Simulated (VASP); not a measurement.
# CdSe (I-4m2) in VASP: notebook

The runs below take CdSe through single point, with PBE.

Program: VASP 6.6.1. These are calculated values, not measurements. Logs are shortened: lines on timing, memory, paths and dates and some standing lists are left out, and cuts for length are marked.

**1. The cell of the first run**

It takes space group I-4m2 (No. 119, tetragonal). Conventional cell: a = 4.342 Å, b = 4.342 Å, c = 6.079 Å, α = 90.00°, β = 90.00°, γ = 90.00°. Cd (site symmetry -4m2) has 4 Se at 2.65 Å within 3.5 Å. Within 3.5 Å of Se (site symmetry -4m2) lie 4 Cd at 2.65 Å.

**2. Single point, PBE (uniaxial strain)**

File INCAR:

```
ALGO = Normal
EDIFF = 1E-7
ENCUT = 520
GGA = PE
ISIF = 2
ISMEAR = 0
LASPH = True
LCHARG = False
LREAL = False
LWAVE = False
NBANDS = 16
NELM = 80
PREC = Accurate
SIGMA = 0.01
```

File KPOINTS:

```
k-points
0
Gamma
  7 7 7
```

File POSCAR:

```
CdSe
1.0
    0.0000000000      3.0702711986      3.0395684866
    3.0702711986      0.0000000000      3.0395684866
    3.0702711986      3.0702711986      0.0000000000
Cd Se
1 1
Direct
    0.0000000000      0.0000000000      0.0000000000
    0.2500000000      0.2500000000      0.2500000000
```

Potentials or basis: VASP PAW PBE potentials, release 64 (Cd, Se).

Command:

```
> cat potpaw_PBE.64/Cd/POTCAR potpaw_PBE.64/Se/POTCAR > POTCAR
> mpirun -np 1 vasp_std > vasp.out
```

OUTCAR:

```text
EDIFF = 1E-7
   ENCUT = 520
   GGA = PE
   ISIF = 2
   ISMEAR = 0
   LASPH = True
   LREAL = False
   NELM = 80
   PREC = Accurate

 ion  position               nearest neighbor table
   1  0.000  0.000  0.000-   2 2.65   2 2.65   2 2.65   2 2.65
   2  0.250  0.250  0.250-   1 2.65   1 2.65   1 2.65   1 2.65

  LATTYP: Found a body centered tetragonal cell.
 ALAT       =     4.3420191692
 C/A-ratio  =     1.4000714267

  Lattice vectors:

 A1 = (   0.0000000000,  -3.0702711986,  -3.0395684866)
 A2 = (   0.0000000000,   3.0702711986,  -3.0395684866)
 A3 = (   3.0702711986,   0.0000000000,   3.0395684866)

Analysis of symmetry for initial positions (statically):
=====================================================================
 Subroutine PRICEL returns:
 Original cell was already a primitive cell.

 Routine SETGRP: Setting up the symmetry group for a
 body centered tetragonal supercell.

 Subroutine GETGRP returns: Found  8 space group operations
 (whereof  8 operations were pure point group operations)
 out of a pool of 16 trial point group operations.

The static configuration has the point symmetry D_2d.

Analysis of symmetry for dynamics (positions and initial velocities):
=====================================================================
 Subroutine PRICEL returns:
 Original cell was already a primitive cell.

 Routine SETGRP: Setting up the symmetry group for a
 body centered tetragonal supercell.

 Subroutine GETGRP returns: Found  8 space group operations
 (whereof  8 operations were pure point group operations)
 out of a pool of 16 trial point group operations.

The dynamic configuration has the point symmetry D_2d.

 Subroutine INISYM returns: Found  8 space group operations
 (whereof  8 operations are pure point group operations),
 and found     1 'primitive' translations

----------------------------------------------------------------------------------------

                                     Primitive cell

  volume of cell :      57.3054

  direct lattice vectors                    reciprocal lattice vectors
     0.000000000  3.070271199  3.039568487    -0.162852063  0.162852063  0.164497034
     3.070271199  0.000000000  3.039568487     0.162852063 -0.162852063  0.164497034
     3.070271199  3.070271199  0.000000000     0.162852063  0.162852063 -0.164497034

  length of vectors
     4.320363621  4.320363621  4.342019169     0.283020959  0.283020959  0.283020959

  position of ions in fractional coordinates (direct lattice)
     0.000000000  0.000000000  0.000000000
     0.250000000  0.250000000  0.250000000

  ion indices of the primitive-cell ions
   primitive index   ion index
                 1           1
                 2           2

----------------------------------------------------------------------------------------

 KPOINTS: k-points

Automatic generation of k-mesh.
 Grid dimensions read from file:
 generate k-points for:    7    7    7

 Generating k-lattice:

  Cartesian coordinates                     Fractional coordinates (reciprocal lattice)
    -0.023264580  0.023264580  0.023499576     0.142857143  0.000000000  0.000000000
     0.023264580 -0.023264580  0.023499576     0.000000000  0.142857143  0.000000000
     0.023264580  0.023264580 -0.023499576    -0.000000000 -0.000000000  0.142857143

  Length of vectors
     0.040431566  0.040431566  0.040431566

  Shift w.r.t. Gamma in fractional coordinates (k-lattice)
     0.000000000  0.000000000  0.000000000

 Subroutine IBZKPT returns following result:
 ===========================================

 Found     40 irreducible k-points:

 Following reciprocal coordinates:
            Coordinates               Weight
  0.000000  0.000000  0.000000      1.000000
  0.142857 -0.000000  0.000000      8.000000
  0.285714  0.000000  0.000000      8.000000
  0.428571 -0.000000  0.000000      8.000000
  0.142857  0.142857  0.000000      2.000000
  0.285714  0.142857  0.000000      8.000000
[... 16 lines left out ...]
  0.428571  0.285714  0.142857      8.000000
 -0.428571  0.285714  0.142857     16.000000
 [... further k-points ...]
   k-points           NKPTS =     40   k-points in BZ     NKDIM =     40   number of bands    NBANDS=     16
   number of dos      NEDOS =    301   number of ions     NIONS =      2
   total plane-waves  NPLWV =  32768
   dimension x,y,z NGX =    32 NGY =   32 NGZ =   32
   dimension x,y,z NGXF=    64 NGYF=   64 NGZF=   64
   ions per type =               1   1
   NGX,Y,Z   is equivalent  to a cutoff of  12.31, 12.31, 12.25 a.u.
   NGXF,Y,Z  is equivalent  to a cutoff of  24.63, 24.63, 24.50 a.u.
 SYSTEM =  unknown system
   PREC   = accura    normal or accurate (medium, high low for compatibility)
   ISTART =      0    job   : 0-new  1-cont  2-samecut
   ICHARG =      2    charge: 1-file 2-atom 10-const
   ISPIN  =      1    spin polarized calculation?
   LNONCOLLINEAR =      F non collinear calculations
   LSORBIT =      F    spin-orbit coupling
   LASPH  =      T    aspherical Exc in radial PAW
   ENCUT  =  520.0 eV  38.22 Ry    6.18 a.u.   8.03  8.03  8.07*2*pi/ulx,y,z
   NELM   =     80;   NELMIN=  2; NELMDL= -5     # of ELM steps
   EDIFF  = 0.1E-06   stopping-criterion for ELM
   LREAL  =      F    real-space projection
   EDIFFG = 0.1E-05   stopping-criterion for IOM
   NSW    =      0    number of steps for IOM
   IBRION =     -1    ionic relax: 0-MD 1-quasi-New 2-CG
   NFREE  =      0    steps in history (QN), initial steepest desc. (CG)
   ISIF   =      2    stress and relaxation
   ISYM   =      2    0-nonsym 1-usesym 2-fastsym
   POTIM  = 0.5000    time-step for ionic-motion
   TEBEG  =    0.0;   TEEND  =   0.0 temperature during run
   PSTRESS=    0.0 pullay stress
   NELECT =      18.0000    total number of electrons
   NUPDOWN=      -1.0000    fix difference up-down
   EMIN   =  10.00;   EMAX   =-10.00  energy-range for DOS
   EFERMI =   0.00;   METHOD = LEGACY
   ISMEAR =     0;   SIGMA  =   0.01  broadening in eV -4-tet -1-fermi 0-gaus
   EFERMI_NEDOS =   21; number of points for ismear=-14 and -15
   IALGO  =     38    algorithm
   IMIX   =      4    mixing-type and parameters
     AMIX     =   0.40;   BMIX     =  1.00
     AMIX_MAG =   1.60;   BMIX_MAG =  1.00
  volume/ion in A,a.u.               =      28.65       193.36
  Fermi-wavevector in a.u.,A,eV,Ry     =   1.112843  2.102968 16.849718  1.238419
  Thomas-Fermi vector in A             =   2.249421
   LORBIT       =      0    0 simple, 1 ext, 2 COOP (PROOUT), +10 PAW based schemes
   GGA     = PE    functional components
   LHFCALC =     F    Hartree Fock is set to
   AEXX    =    0.0000 exact exchange contribution
   IVDW    =     0    specifies the selected vdW correction
   LEPSILON=     F    determine dielectric tensor
   LRPA    =     F    only Hartree local field effects (RPA)
 non-spin polarized calculation
 Gauss-broadening in eV      SIGMA  =   0.01
  energy-cutoff  :      520.00
  volume of cell :       57.31
 maximum number of plane-waves:      1564
   NGX = 17   NGY = 17   NGZ = 17

 number of electron      18.0000006 magnetization

 Free energy of the ion-electron system (eV)
  ---------------------------------------------------
  ext. energy  EPLUGINS =         0.00000000
  ---------------------------------------------------
  free energy    TOTEN  =        -5.48259824 eV

  energy without entropy =       -5.48259824  energy(sigma->0) =       -5.48259824

 E-fermi :   0.8677     XC(G=0):  -8.8010

 val. band max:        0.8175862179   @ k =   0.0000   0.0000   0.0000
 cond. band min:       1.3673538657   @ k =   0.0000   0.0000   0.0000
 fundamental gap:      0.5497676477
 Fermi energy:         0.8677296406

 k-point     1 :       0.0000    0.0000    0.0000
  band No.  band energies     occupation
      1     -11.6934      2.00000
      2      -7.0784      2.00000
      3      -7.0784      2.00000
      4      -7.0741      2.00000
      5      -6.7235      2.00000
      6      -6.7211      2.00000
[... 8 lines left out ...]
     15      11.7800      0.00000
     16      11.9255      0.00000

 k-point     2 :       0.1429   -0.0000    0.0000
  band No.  band energies     occupation
      1     -11.6272      2.00000
      2      -7.0576      2.00000
      3      -7.0547      2.00000
      4      -7.0148      2.00000
      5      -6.7240      2.00000
      6      -6.7223      2.00000
[... 8 lines left out ...]
     15      11.0421      0.00000
     16      11.3045      0.00000

 k-point     3 :       0.2857    0.0000    0.0000
  band No.  band energies     occupation
      1     -11.4767      2.00000
      2      -7.0170      2.00000
      3      -7.0133      2.00000
      4      -6.8045      2.00000
      5      -6.7176      2.00000
      6      -6.7173      2.00000
[... 8 lines left out ...]
     15      10.9865      0.00000
     16      11.0172      0.00000

 k-point     4 :       0.4286   -0.0000    0.0000
  band No.  band energies     occupation
      1     -11.3547      2.00000
      2      -6.9927      2.00000
      3      -6.9882      2.00000
      4      -6.7044      2.00000
      5      -6.7015      2.00000
      6      -6.5039      2.00000
[... 8 lines left out ...]
     15      12.2992      0.00000
     16      12.3415      0.00000
[... 324 lines left out ...]
 k-point    22 :      -0.1429    0.0000    0.1429
  band No.  band energies     occupation
      1     -11.5327      2.00000
      2      -7.0316      2.00000
      3      -7.0145      2.00000
      4      -6.9154      2.00000
      5      -6.7339      2.00000
      6      -6.7073      2.00000
[... 8 lines left out ...]
     15      11.1228      0.00000
     16      12.4204      0.00000

 k-point    23 :       0.4286    0.2857    0.1429
  band No.  band energies     occupation
      1     -11.3697      2.00000
      2      -6.9650      2.00000
      3      -6.9491      2.00000
      4      -6.8020      2.00000
      5      -6.7002      2.00000
      6      -6.6077      2.00000
[... 8 lines left out ...]
     15      12.8285      0.00000
     16      13.7281      0.00000

 k-point    24 :      -0.4286    0.2857    0.1429
  band No.  band energies     occupation
      1     -11.2810      2.00000
      2      -6.9447      2.00000
      3      -6.9230      2.00000
      4      -6.7583      2.00000
      5      -6.7031      2.00000
      6      -6.3820      2.00000
[... 8 lines left out ...]
     15      12.3773      0.00000
     16      13.6706      0.00000

 [... further k-points ...]

------------------------ aborting loop because EDIFF is reached ----------------------------------------

  FORCE on cell =-STRESS in cart. coord.  units (eV):
  Direction    XX          YY          ZZ          XY          YZ          ZX
  --------------------------------------------------------------------------------------
  -------------------------------------------------------------------------------------
  Total        0.7328243      0.7328243      0.7873750      0.0000000      0.0000000     -0.0000000
  in kB       20.4887291     20.4887291     22.0138902      0.0000000      0.0000000     -0.0000000
  external PRESSURE =      20.9971161 kB  Pullay stress =       0.0000000 kB

 VOLUME and BASIS-vectors are now :
 -----------------------------------------------------------------------------
  energy-cutoff  :      520.00
  volume of cell :       57.31
      direct lattice vectors                 reciprocal lattice vectors
     0.000000000  3.070271199  3.039568487    -0.162852063  0.162852063  0.164497034
     3.070271199  0.000000000  3.039568487     0.162852063 -0.162852063  0.164497034
     3.070271199  3.070271199  0.000000000     0.162852063  0.162852063 -0.164497034

 POSITION                                       TOTAL-FORCE (eV/Angst)
 -----------------------------------------------------------------------------------
      0.00000      0.00000      0.00000        -0.000000     -0.000000      0.000000
      1.53514      1.53514      1.51978         0.000000      0.000000     -0.000000
 -----------------------------------------------------------------------------------
    total drift:                               -0.000000     -0.000000     -0.000001

  FREE ENERGIE OF THE ION-ELECTRON SYSTEM (eV)
  ---------------------------------------------------
  free  energy   TOTEN  =        -5.4825982372 eV

  energy  without entropy=       -5.4825982372  energy(sigma->0) =       -5.48259824
```

Run time: 26 s. Hardware: 1 thread of AMD EPYC 7R13, shared host; peak memory 0.19 GiB.

Results:

```yaml
Free_energy: -5.4826 eV
Pressure: 2.1 GPa
Band_gap_on_the_k_mesh: 0.55 eV
```

Caveat: the cell differs from its parent crystal (uniaxial strain); semilocal functionals underestimate gaps, and a narrow one can read as zero.

**3. Single point, PBE (uniaxial strain)**

File INCAR:

```
SYSTEM = CdSe
PREC = Accurate
ENCUT = 520
EDIFF = 1E-6
ISMEAR = 0
SIGMA = 0.01
LREAL = .False.
LASPH = .True.
NELM = 60
ALGO = Normal
ISIF = 2
LWAVE = .False.
LCHARG = .False.
GGA = PE
NBANDS = 16
```

File KPOINTS:

```
regular mesh
0
Gamma
  7 7 7
  0 0 0
```

File POSCAR:

```
CdSe
1.0
    0.0000000000      3.0702711986      3.1009739106
    3.0702711986      0.0000000000      3.1009739106
    3.0702711986      3.0702711986      0.0000000000
Cd Se
1 1
Direct
    0.0000000000      0.0000000000      0.0000000000
    0.2500000000      0.2500000000      0.2500000000
```

Potentials or basis: VASP PAW PBE potentials, release 64 (Cd, Se).

Command:

```
> cat potpaw_PBE.64/Cd/POTCAR potpaw_PBE.64/Se/POTCAR > POTCAR
> mpirun -np 1 vasp_std > vasp.out
```

OUTCAR:

```text
SYSTEM = CdSe
   PREC = Accurate
   ENCUT = 520
   EDIFF = 1E-6
   ISMEAR = 0
   LREAL = .False.
   LASPH = .True.
   NELM = 60
   ISIF = 2
   GGA = PE

 ion  position               nearest neighbor table
   1  0.000  0.000  0.000-   2 2.67   2 2.67   2 2.67   2 2.67
   2  0.250  0.250  0.250-   1 2.67   1 2.67   1 2.67   1 2.67

  LATTYP: Found a body centered tetragonal cell.
 ALAT       =     4.3420191692
 C/A-ratio  =     1.4283556980

  Lattice vectors:

 A1 = (  -3.0702711986,   0.0000000000,   3.1009739106)
 A2 = (   3.0702711986,   0.0000000000,   3.1009739106)
 A3 = (   0.0000000000,   3.0702711986,  -3.1009739106)

Analysis of symmetry for initial positions (statically):
=====================================================================
 Subroutine PRICEL returns:
 Original cell was already a primitive cell.

 Routine SETGRP: Setting up the symmetry group for a
 body centered tetragonal supercell.

 Subroutine GETGRP returns: Found  8 space group operations
 (whereof  8 operations were pure point group operations)
 out of a pool of 16 trial point group operations.

The static configuration has the point symmetry D_2d.

Analysis of symmetry for dynamics (positions and initial velocities):
[... 161 lines left out ...]
 val. band max:        0.6542227423   @ k =   0.0000   0.0000   0.0000
 cond. band min:       1.1719031901   @ k =   0.0000   0.0000   0.0000
 fundamental gap:      0.5176804478
 Fermi energy:         0.7645398036

 k-point     1 :       0.0000    0.0000    0.0000
  band No.  band energies     occupation
      1     -11.7402      2.00000
      2      -7.1718      2.00000
      3      -7.1675      2.00000
      4      -7.1675      2.00000
      5      -6.8357      2.00000
      6      -6.8337      2.00000
[... 433 lines left out ...]
      3      -7.0231      2.00000
      4      -6.8636      2.00000
      5      -6.8188      2.00000
      6      -6.5167      2.00000
[... 8 lines left out ...]
     15      12.0992      0.00000
     16      13.4177      0.00000

 [... further k-points ...]

------------------------ aborting loop because EDIFF is reached ----------------------------------------

  FORCE on cell =-STRESS in cart. coord.  units (eV):
  Direction    XX          YY          ZZ          XY          YZ          ZX
  --------------------------------------------------------------------------------------
  -------------------------------------------------------------------------------------
  Total        0.4082835      0.4082835      0.3469695      0.0000000      0.0000000      0.0000000
  in kB       11.1889896     11.1889896      9.5086817      0.0000000      0.0000000      0.0000000
  external PRESSURE =      10.6288870 kB  Pullay stress =       0.0000000 kB

 VOLUME and BASIS-vectors are now :
 -----------------------------------------------------------------------------
  energy-cutoff  :      520.00
  volume of cell :       58.46
      direct lattice vectors                 reciprocal lattice vectors
     0.000000000  3.070271199  3.100973911    -0.162852063  0.162852063  0.161239667
     3.070271199  0.000000000  3.100973911     0.162852063 -0.162852063  0.161239667
     3.070271199  3.070271199  0.000000000     0.162852063  0.162852063 -0.161239667

 POSITION                                       TOTAL-FORCE (eV/Angst)
 -----------------------------------------------------------------------------------
      0.00000      0.00000      0.00000        -0.000000      0.000000      0.000000
      1.53514      1.53514      1.55049         0.000000     -0.000000     -0.000000
 -----------------------------------------------------------------------------------
    total drift:                               -0.000001     -0.000001     -0.000000

  FREE ENERGIE OF THE ION-ELECTRON SYSTEM (eV)
  ---------------------------------------------------
  free  energy   TOTEN  =        -5.4939754755 eV

  energy  without entropy=       -5.4939754755  energy(sigma->0) =       -5.49397548
```

It took 22 s on 1 thread of AMD EPYC 7R13, shared host; peak memory 0.2 GiB.

Results:

* Free energy: -5.4940 eV
* Pressure: 1.1 GPa
* Band gap on the k mesh: 0.52 eV

Caveat: the cell differs from its parent crystal (uniaxial strain); semilocal functionals underestimate gaps, and a narrow one can read as zero.
